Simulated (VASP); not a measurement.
# ScSi2 (P6/mmm) in VASP: further runs

The runs below take ScSi2 through single point, relaxation of cell and atoms, with PBE.

Program: VASP 6.6.1. These are calculated values, not measurements. Logs are shortened: lines on timing, memory, paths and dates and some standing lists are left out, and cuts for length are marked.

### Step 1. The cell of the first run

Symmetry: P6/mmm, No. 191, hexagonal system. The conventional cell has a = 3.963 Å, b = 3.963 Å, c = 3.469 Å, α = 90.00°, β = 90.00°, γ = 120.00°. Within 3.8 Å of Sc (site symmetry 6/mmm) lie 12 Si at 2.87 Å and 2 Sc at 3.47 Å. Within 3.0 Å of Si (site symmetry -6m2) lie 3 Si at 2.29 Å and 6 Sc at 2.87 Å.

### Step 2. Single point, PBE

INCAR reads:

```
PREC     = Accurate       # precision mode
ENCUT    = 520            # plane-wave cutoff, eV
EDIFF    = 1E-6           # SCF threshold, eV
ISMEAR   = 0              # smearing method
SIGMA    = 0.1            # smearing width, eV
LREAL    = F              # projectors in reciprocal space
LASPH    = T              # aspherical terms in the spheres
NELM     = 80             # most SCF steps
ALGO     = Normal         # electronic algorithm
ISIF     = 2              # what is computed and relaxed
LWAVE    = F              # write WAVECAR
LCHARG   = F              # write CHGCAR
GGA      = PE             # functional
NBANDS   = 16             # bands
```

KPOINTS reads:

```
regular mesh
0
Gamma
  12 12 12
```

POSCAR reads:

```
ScSi2
1.0
    3.9632934824      0.0000000000      0.0000000000
   -1.9816467412      3.4323128384      0.0000000000
    0.0000000000      0.0000000000      3.4694161083
Sc Si
1 2
Direct
    0.0000000000      0.0000000000      0.0000000000
    0.3333333333      0.6666666667      0.5000000000
    0.6666666667      0.3333333333      0.5000000000
```

Potentials or basis: VASP PAW PBE potentials, release 64 (Sc_sv, Si).

On the command line:

```
> cat potpaw_PBE.64/Sc_sv/POTCAR potpaw_PBE.64/Si/POTCAR > POTCAR
> mpirun -np 1 vasp_std > vasp.out
```

OUTCAR:

```text
PREC = Accurate
   ENCUT = 520
   EDIFF = 1E-6
   ISMEAR = 0
   LREAL = F
   LASPH = T
   NELM = 80
   ISIF = 2
   GGA = PE

 ion  position               nearest neighbor table
   1  0.000  0.000  0.000-   2 2.87   3 2.87   2 2.87   3 2.87   2 2.87   2 2.87   3 2.87   3 2.87
                             3 2.87   3 2.87   2 2.87   2 2.87
   2  0.333  0.667  0.500-   3 2.29   3 2.29   3 2.29   1 2.87   1 2.87   1 2.87   1 2.87   1 2.87
                             1 2.87
   3  0.667  0.333  0.500-   2 2.29   2 2.29   2 2.29   1 2.87   1 2.87   1 2.87   1 2.87   1 2.87
                             1 2.87

  LATTYP: Found a hexagonal cell.
 ALAT       =     3.9632934824
 C/A-ratio  =     0.8753871304

  Lattice vectors:

 A1 = (   3.9632934824,   0.0000000000,   0.0000000000)
 A2 = (  -1.9816467412,   3.4323128384,   0.0000000000)
 A3 = (   0.0000000000,   0.0000000000,   3.4694161083)

Analysis of symmetry for initial positions (statically):
=====================================================================
 Subroutine PRICEL returns:
 Original cell was already a primitive cell.

 Routine SETGRP: Setting up the symmetry group for a
 hexagonal supercell.

 Subroutine GETGRP returns: Found 24 space group operations
 (whereof 24 operations were pure point group operations)
 out of a pool of 24 trial point group operations.

The static configuration has the point symmetry D_6h.

Analysis of symmetry for dynamics (positions and initial velocities):
=====================================================================
 Subroutine PRICEL returns:
 Original cell was already a primitive cell.

 Routine SETGRP: Setting up the symmetry group for a
 hexagonal supercell.

 Subroutine GETGRP returns: Found 24 space group operations
 (whereof 24 operations were pure point group operations)
 out of a pool of 24 trial point group operations.

The dynamic configuration has the point symmetry D_6h.

 Subroutine INISYM returns: Found 24 space group operations
 (whereof 24 operations are pure point group operations),
 and found     1 'primitive' translations

----------------------------------------------------------------------------------------

                                     Primitive cell

  volume of cell :      47.1954

  direct lattice vectors                    reciprocal lattice vectors
     3.963293482  0.000000000  0.000000000     0.252315405  0.145674367  0.000000000
    -1.981646741  3.432312838  0.000000000     0.000000000  0.291348734  0.000000000
     0.000000000  0.000000000  3.469416108     0.000000000  0.000000000  0.288232939

  length of vectors
     3.963293482  3.963293482  3.469416108     0.291348734  0.291348734  0.288232939

  position of ions in fractional coordinates (direct lattice)
     0.000000000  0.000000000  0.000000000
     0.333333333  0.666666667  0.500000000
     0.666666667  0.333333333  0.500000000

  ion indices of the primitive-cell ions
   primitive index   ion index
                 1           1
                 2           2
                 3           3

----------------------------------------------------------------------------------------

 KPOINTS: regular mesh

Automatic generation of k-mesh.
 Grid dimensions read from file:
 generate k-points for:   12   12   12

 Generating k-lattice:

  Cartesian coordinates                     Fractional coordinates (reciprocal lattice)
     0.021026284  0.012139531  0.000000000     0.083333333 -0.000000000  0.000000000
     0.000000000  0.024279061  0.000000000     0.000000000  0.083333333  0.000000000
     0.000000000  0.000000000  0.024019412     0.000000000  0.000000000  0.083333333

  Length of vectors
     0.024279061  0.024279061  0.024019412

  Shift w.r.t. Gamma in fractional coordinates (k-lattice)
     0.000000000  0.000000000  0.000000000

 Subroutine IBZKPT returns following result:
 ===========================================

 Found    133 irreducible k-points:

 Following reciprocal coordinates:
            Coordinates               Weight
  0.000000  0.000000  0.000000      1.000000
  0.083333  0.000000  0.000000      6.000000
  0.166667  0.000000  0.000000      6.000000
  0.250000  0.000000  0.000000      6.000000
  0.333333  0.000000  0.000000      6.000000
  0.416667  0.000000  0.000000      6.000000
[... 16 lines left out ...]
  0.250000  0.000000  0.083333     12.000000
  0.333333  0.000000  0.083333     12.000000
 [... further k-points ...]
   k-points           NKPTS =    133   k-points in BZ     NKDIM =    133   number of bands    NBANDS=     16
   number of dos      NEDOS =    301   number of ions     NIONS =      3
   total plane-waves  NPLWV =  25200
   dimension x,y,z NGX =    30 NGY =   30 NGZ =   28
   dimension x,y,z NGXF=    60 NGYF=   60 NGZF=   56
   ions per type =               1   2
   NGX,Y,Z   is equivalent  to a cutoff of  12.58, 12.58, 13.42 a.u.
   NGXF,Y,Z  is equivalent  to a cutoff of  25.17, 25.17, 26.83 a.u.
 SYSTEM =  unknown system
   PREC   = accura    normal or accurate (medium, high low for compatibility)
   ISTART =      0    job   : 0-new  1-cont  2-samecut
   ICHARG =      2    charge: 1-file 2-atom 10-const
   ISPIN  =      1    spin polarized calculation?
   LNONCOLLINEAR =      F non collinear calculations
   LSORBIT =      F    spin-orbit coupling
   LASPH  =      T    aspherical Exc in radial PAW
   ENCUT  =  520.0 eV  38.22 Ry    6.18 a.u.   7.37  7.37  6.45*2*pi/ulx,y,z
   NELM   =     80;   NELMIN=  2; NELMDL= -5     # of ELM steps
   EDIFF  = 0.1E-05   stopping-criterion for ELM
   LREAL  =      F    real-space projection
   EDIFFG = 0.1E-04   stopping-criterion for IOM
   NSW    =      0    number of steps for IOM
   IBRION =     -1    ionic relax: 0-MD 1-quasi-New 2-CG
   NFREE  =      0    steps in history (QN), initial steepest desc. (CG)
   ISIF   =      2    stress and relaxation
   ISYM   =      2    0-nonsym 1-usesym 2-fastsym
   POTIM  = 0.5000    time-step for ionic-motion
   TEBEG  =    0.0;   TEEND  =   0.0 temperature during run
   PSTRESS=    0.0 pullay stress
   NELECT =      19.0000    total number of electrons
   NUPDOWN=      -1.0000    fix difference up-down
   EMIN   =  10.00;   EMAX   =-10.00  energy-range for DOS
   EFERMI =   0.00;   METHOD = LEGACY
   ISMEAR =     0;   SIGMA  =   0.10  broadening in eV -4-tet -1-fermi 0-gaus
   EFERMI_NEDOS =   21; number of points for ismear=-14 and -15
   IALGO  =     38    algorithm
   IMIX   =      4    mixing-type and parameters
     AMIX     =   0.40;   BMIX     =  1.00
     AMIX_MAG =   1.60;   BMIX_MAG =  1.00
  volume/ion in A,a.u.               =      15.73       106.16
  Fermi-wavevector in a.u.,A,eV,Ry     =   1.208814  2.284328 19.881264  1.461232
  Thomas-Fermi vector in A             =   2.344411
   LORBIT       =      0    0 simple, 1 ext, 2 COOP (PROOUT), +10 PAW based schemes
   GGA     = PE    functional components
   LHFCALC =     F    Hartree Fock is set to
   AEXX    =    0.0000 exact exchange contribution
   IVDW    =     0    specifies the selected vdW correction
   LEPSILON=     F    determine dielectric tensor
   LRPA    =     F    only Hartree local field effects (RPA)
 non-spin polarized calculation
 Gauss-broadening in eV      SIGMA  =   0.10
  energy-cutoff  :      520.00
  volume of cell :       47.20
 maximum number of plane-waves:      1291
 NGX is ok and might be reduce to    30
   NGX = 15   NGY = 15   NGZ = 13

 number of electron      18.9999998 magnetization

 Free energy of the ion-electron system (eV)
  ---------------------------------------------------
  ext. energy  EPLUGINS =         0.00000000
  ---------------------------------------------------
  free energy    TOTEN  =       -18.13260753 eV

  energy without entropy =      -18.12600428  energy(sigma->0) =      -18.12930590

 E-fermi :   8.6403     XC(G=0): -11.0864

 val. band max:        8.6376570811   @ k =   0.0000   0.0000   0.3333
 cond. band min:       8.6441273370   @ k =   0.3333   0.0000   0.2500
 fundamental gap:      0.0064702559
 Fermi energy:         8.6403483392

 k-point     1 :       0.0000    0.0000    0.0000
  band No.  band energies     occupation
      1     -40.9067      2.00000
      2     -19.5928      2.00000
      3     -19.5928      2.00000
      4     -19.5031      2.00000
      5      -4.3605      2.00000
      6       4.6987      2.00000
[... 8 lines left out ...]
     15      11.9971      0.00000
     16      11.9971      0.00000

 k-point     2 :       0.0833    0.0000    0.0000
  band No.  band energies     occupation
      1     -40.9064      2.00000
      2     -19.5972      2.00000
      3     -19.5938      2.00000
      4     -19.5026      2.00000
      5      -4.2732      2.00000
      6       4.1216      2.00000
[... 8 lines left out ...]
     15      12.0728      0.00000
     16      12.1441      0.00000

 k-point     3 :       0.1667    0.0000    0.0000
  band No.  band energies     occupation
      1     -40.9057      2.00000
      2     -19.6093      2.00000
      3     -19.5965      2.00000
      4     -19.5012      2.00000
      5      -4.0143      2.00000
      6       3.0301      2.00000
[... 8 lines left out ...]
     15      12.1391      0.00000
     16      12.5827      0.00000

 k-point     4 :       0.2500    0.0000    0.0000
  band No.  band energies     occupation
      1     -40.9047      2.00000
      2     -19.6257      2.00000
      3     -19.6002      2.00000
      4     -19.4993      2.00000
      5      -3.5936      2.00000
      6       1.8754      2.00000
[... 8 lines left out ...]
     15      12.1892      0.00000
     16      13.3013      0.00000

 k-point     5 :       0.3333    0.0000    0.0000
  band No.  band energies     occupation
      1     -40.9038      2.00000
      2     -19.6421      2.00000
      3     -19.6039      2.00000
      4     -19.4974      2.00000
      5      -3.0297      2.00000
      6       0.7690      2.00000
[... 8 lines left out ...]
     15      13.0549      0.00000
     16      13.5106      0.00000

 k-point     6 :       0.4167    0.0000    0.0000
  band No.  band energies     occupation
      1     -40.9030      2.00000
      2     -19.6540      2.00000
      3     -19.6067      2.00000
      4     -19.4961      2.00000
      5      -2.3700      2.00000
      6      -0.2199      2.00000
[... 8 lines left out ...]
     15      12.8187      0.00000
     16      14.0342      0.00000
[... 267 lines left out ...]
 k-point    21 :       0.0833    0.0000    0.0833
  band No.  band energies     occupation
      1     -40.9057      2.00000
      2     -19.5960      2.00000
      3     -19.5926      2.00000
      4     -19.5132      2.00000
      5      -4.2022      2.00000
      6       4.1813      2.00000
[... 8 lines left out ...]
     15      11.8191      0.00000
     16      11.9391      0.00000

 k-point    22 :       0.1667    0.0000    0.0833
  band No.  band energies     occupation
      1     -40.9050      2.00000
      2     -19.6080      2.00000
      3     -19.5953      2.00000
      4     -19.5116      2.00000
      5      -3.9465      2.00000
      6       3.0850      2.00000
[... 8 lines left out ...]
     15      11.8546      0.00000
     16      12.4114      0.00000

 k-point    23 :       0.2500    0.0000    0.0833
  band No.  band energies     occupation
      1     -40.9040      2.00000
      2     -19.6243      2.00000
      3     -19.5990      2.00000
      4     -19.5095      2.00000
      5      -3.5309      2.00000
      6       1.9273      2.00000
[... 8 lines left out ...]
     15      12.1271      0.00000
     16      13.1668      0.00000

 k-point    24 :       0.3333    0.0000    0.0833
  band No.  band energies     occupation
      1     -40.9030      2.00000
      2     -19.6405      2.00000
      3     -19.6027      2.00000
      4     -19.5074      2.00000
      5      -2.9743      2.00000
      6       0.8216      2.00000
[... 8 lines left out ...]
     15      12.8795      0.00000
     16      13.5378      0.00000

 [... further k-points ...]

------------------------ aborting loop because EDIFF is reached ----------------------------------------

  FORCE on cell =-STRESS in cart. coord.  units (eV):
  Direction    XX          YY          ZZ          XY          YZ          ZX
  --------------------------------------------------------------------------------------
  -------------------------------------------------------------------------------------
  Total        2.3660640      2.3660640      2.4113307      0.0000000     -0.0000000      0.0000000
  in kB       80.3225661     80.3225661     81.8592701      0.0000000     -0.0000000      0.0000000
  external PRESSURE =      80.8348008 kB  Pullay stress =       0.0000000 kB

 VOLUME and BASIS-vectors are now :
 -----------------------------------------------------------------------------
  energy-cutoff  :      520.00
  volume of cell :       47.20
      direct lattice vectors                 reciprocal lattice vectors
     3.963293482  0.000000000  0.000000000     0.252315405  0.145674367  0.000000000
    -1.981646741  3.432312838  0.000000000     0.000000000  0.291348734  0.000000000
     0.000000000  0.000000000  3.469416108     0.000000000  0.000000000  0.288232939

 POSITION                                       TOTAL-FORCE (eV/Angst)
 -----------------------------------------------------------------------------------
      0.00000      0.00000      0.00000         0.000000      0.000000      0.000000
     -0.00000      2.28821      1.73471        -0.000000      0.000000      0.000000
      1.98165      1.14410      1.73471         0.000000      0.000000     -0.000000
 -----------------------------------------------------------------------------------
    total drift:                                0.000000     -0.000000      0.000000

  FREE ENERGIE OF THE ION-ELECTRON SYSTEM (eV)
  ---------------------------------------------------
  free  energy   TOTEN  =       -18.1326075257 eV

  energy  without entropy=      -18.1260042837  energy(sigma->0) =      -18.12930590
```

Run time: 46 s. Hardware: 1 thread of Intel Xeon 6975P-C (Granite Rapids), shared host; peak memory 0.23 GiB.

What came out:

```
Free energy            : -18.1326 eV
Pressure               : 8.1 GPa
Band gap on the k mesh : zero (an odd number of electrons rules out a gap without spin polarisation)
```

Caveat: the cell stands under pressure.

### Step 3. Single point, PBE

This run uses another cell than the first one, of 17.61 Å³/atom.

INCAR reads:

```
SYSTEM = ScSi2
  PREC = Accurate
  ENCUT = 520
  EDIFF = 1E-7
  ISMEAR = 0
  SIGMA = 0.1
  LREAL = .False.
  LASPH = .True.
  NELM = 60
  ALGO = Normal
  ISIF = 2
  LWAVE = .False.
  LCHARG = .False.
  GGA = PE
  NBANDS = 16
```

KPOINTS reads:

```
Automatic mesh
0
Gamma
  12 12 12
  0 0 0
```

POSCAR reads:

```
ScSi2
1.0
    4.0735313339      0.0000000000      0.0000000000
   -2.0367656669      3.5277816182      0.0000000000
    0.0000000000      0.0000000000      3.6763140866
Sc Si
1 2
Direct
    0.0000000000      0.0000000000      0.0000000000
    0.3333333333      0.6666666667      0.5000000000
    0.6666666667      0.3333333333      0.5000000000
```

Potentials or basis: VASP PAW PBE potentials, release 64 (Sc_sv, Si).

On the command line:

```
> cat potpaw_PBE.64/Sc_sv/POTCAR potpaw_PBE.64/Si/POTCAR > POTCAR
> mpirun -np 1 vasp_std > vasp.out
```

It took 51 s on 1 thread of Intel Xeon 6975P-C (Granite Rapids), shared host; peak memory 0.24 GiB.

It converged, with:

```
Free energy            : -18.2057 eV
Pressure               : -3.0 GPa
Band gap on the k mesh : zero (an odd number of electrons rules out a gap without spin polarisation)
```

Stress tensor (GPa, compression positive):
```
-3.04  0.00  0.00
 0.00 -3.04  0.00
 0.00  0.00 -2.91
```

Levels at points of the mesh, in eV from the Fermi level:
| k point | band 7 | band 8 | band 9 | band 10 | band 11 | band 12 |
| --- | --- | --- | --- | --- | --- | --- |
| (0.00, 0.00, 0.00) | -3.49 | -1.62 | -1.32 | -1.04 | 0.69 | 0.69 |
| (0.50, 0.00, 0.00) | -4.18 | -2.64 | -1.58 | 1.17 | 1.59 | 1.67 |
| (0.00, 0.00, 0.50) | -2.35 | -2.35 | -1.25 | -1.25 | 0.14 | 0.27 |
| (0.50, 0.00, 0.50) | -4.36 | -3.95 | -3.39 | -0.47 | 2.00 | 2.23 |

(Part 1 of 3 ends here.)
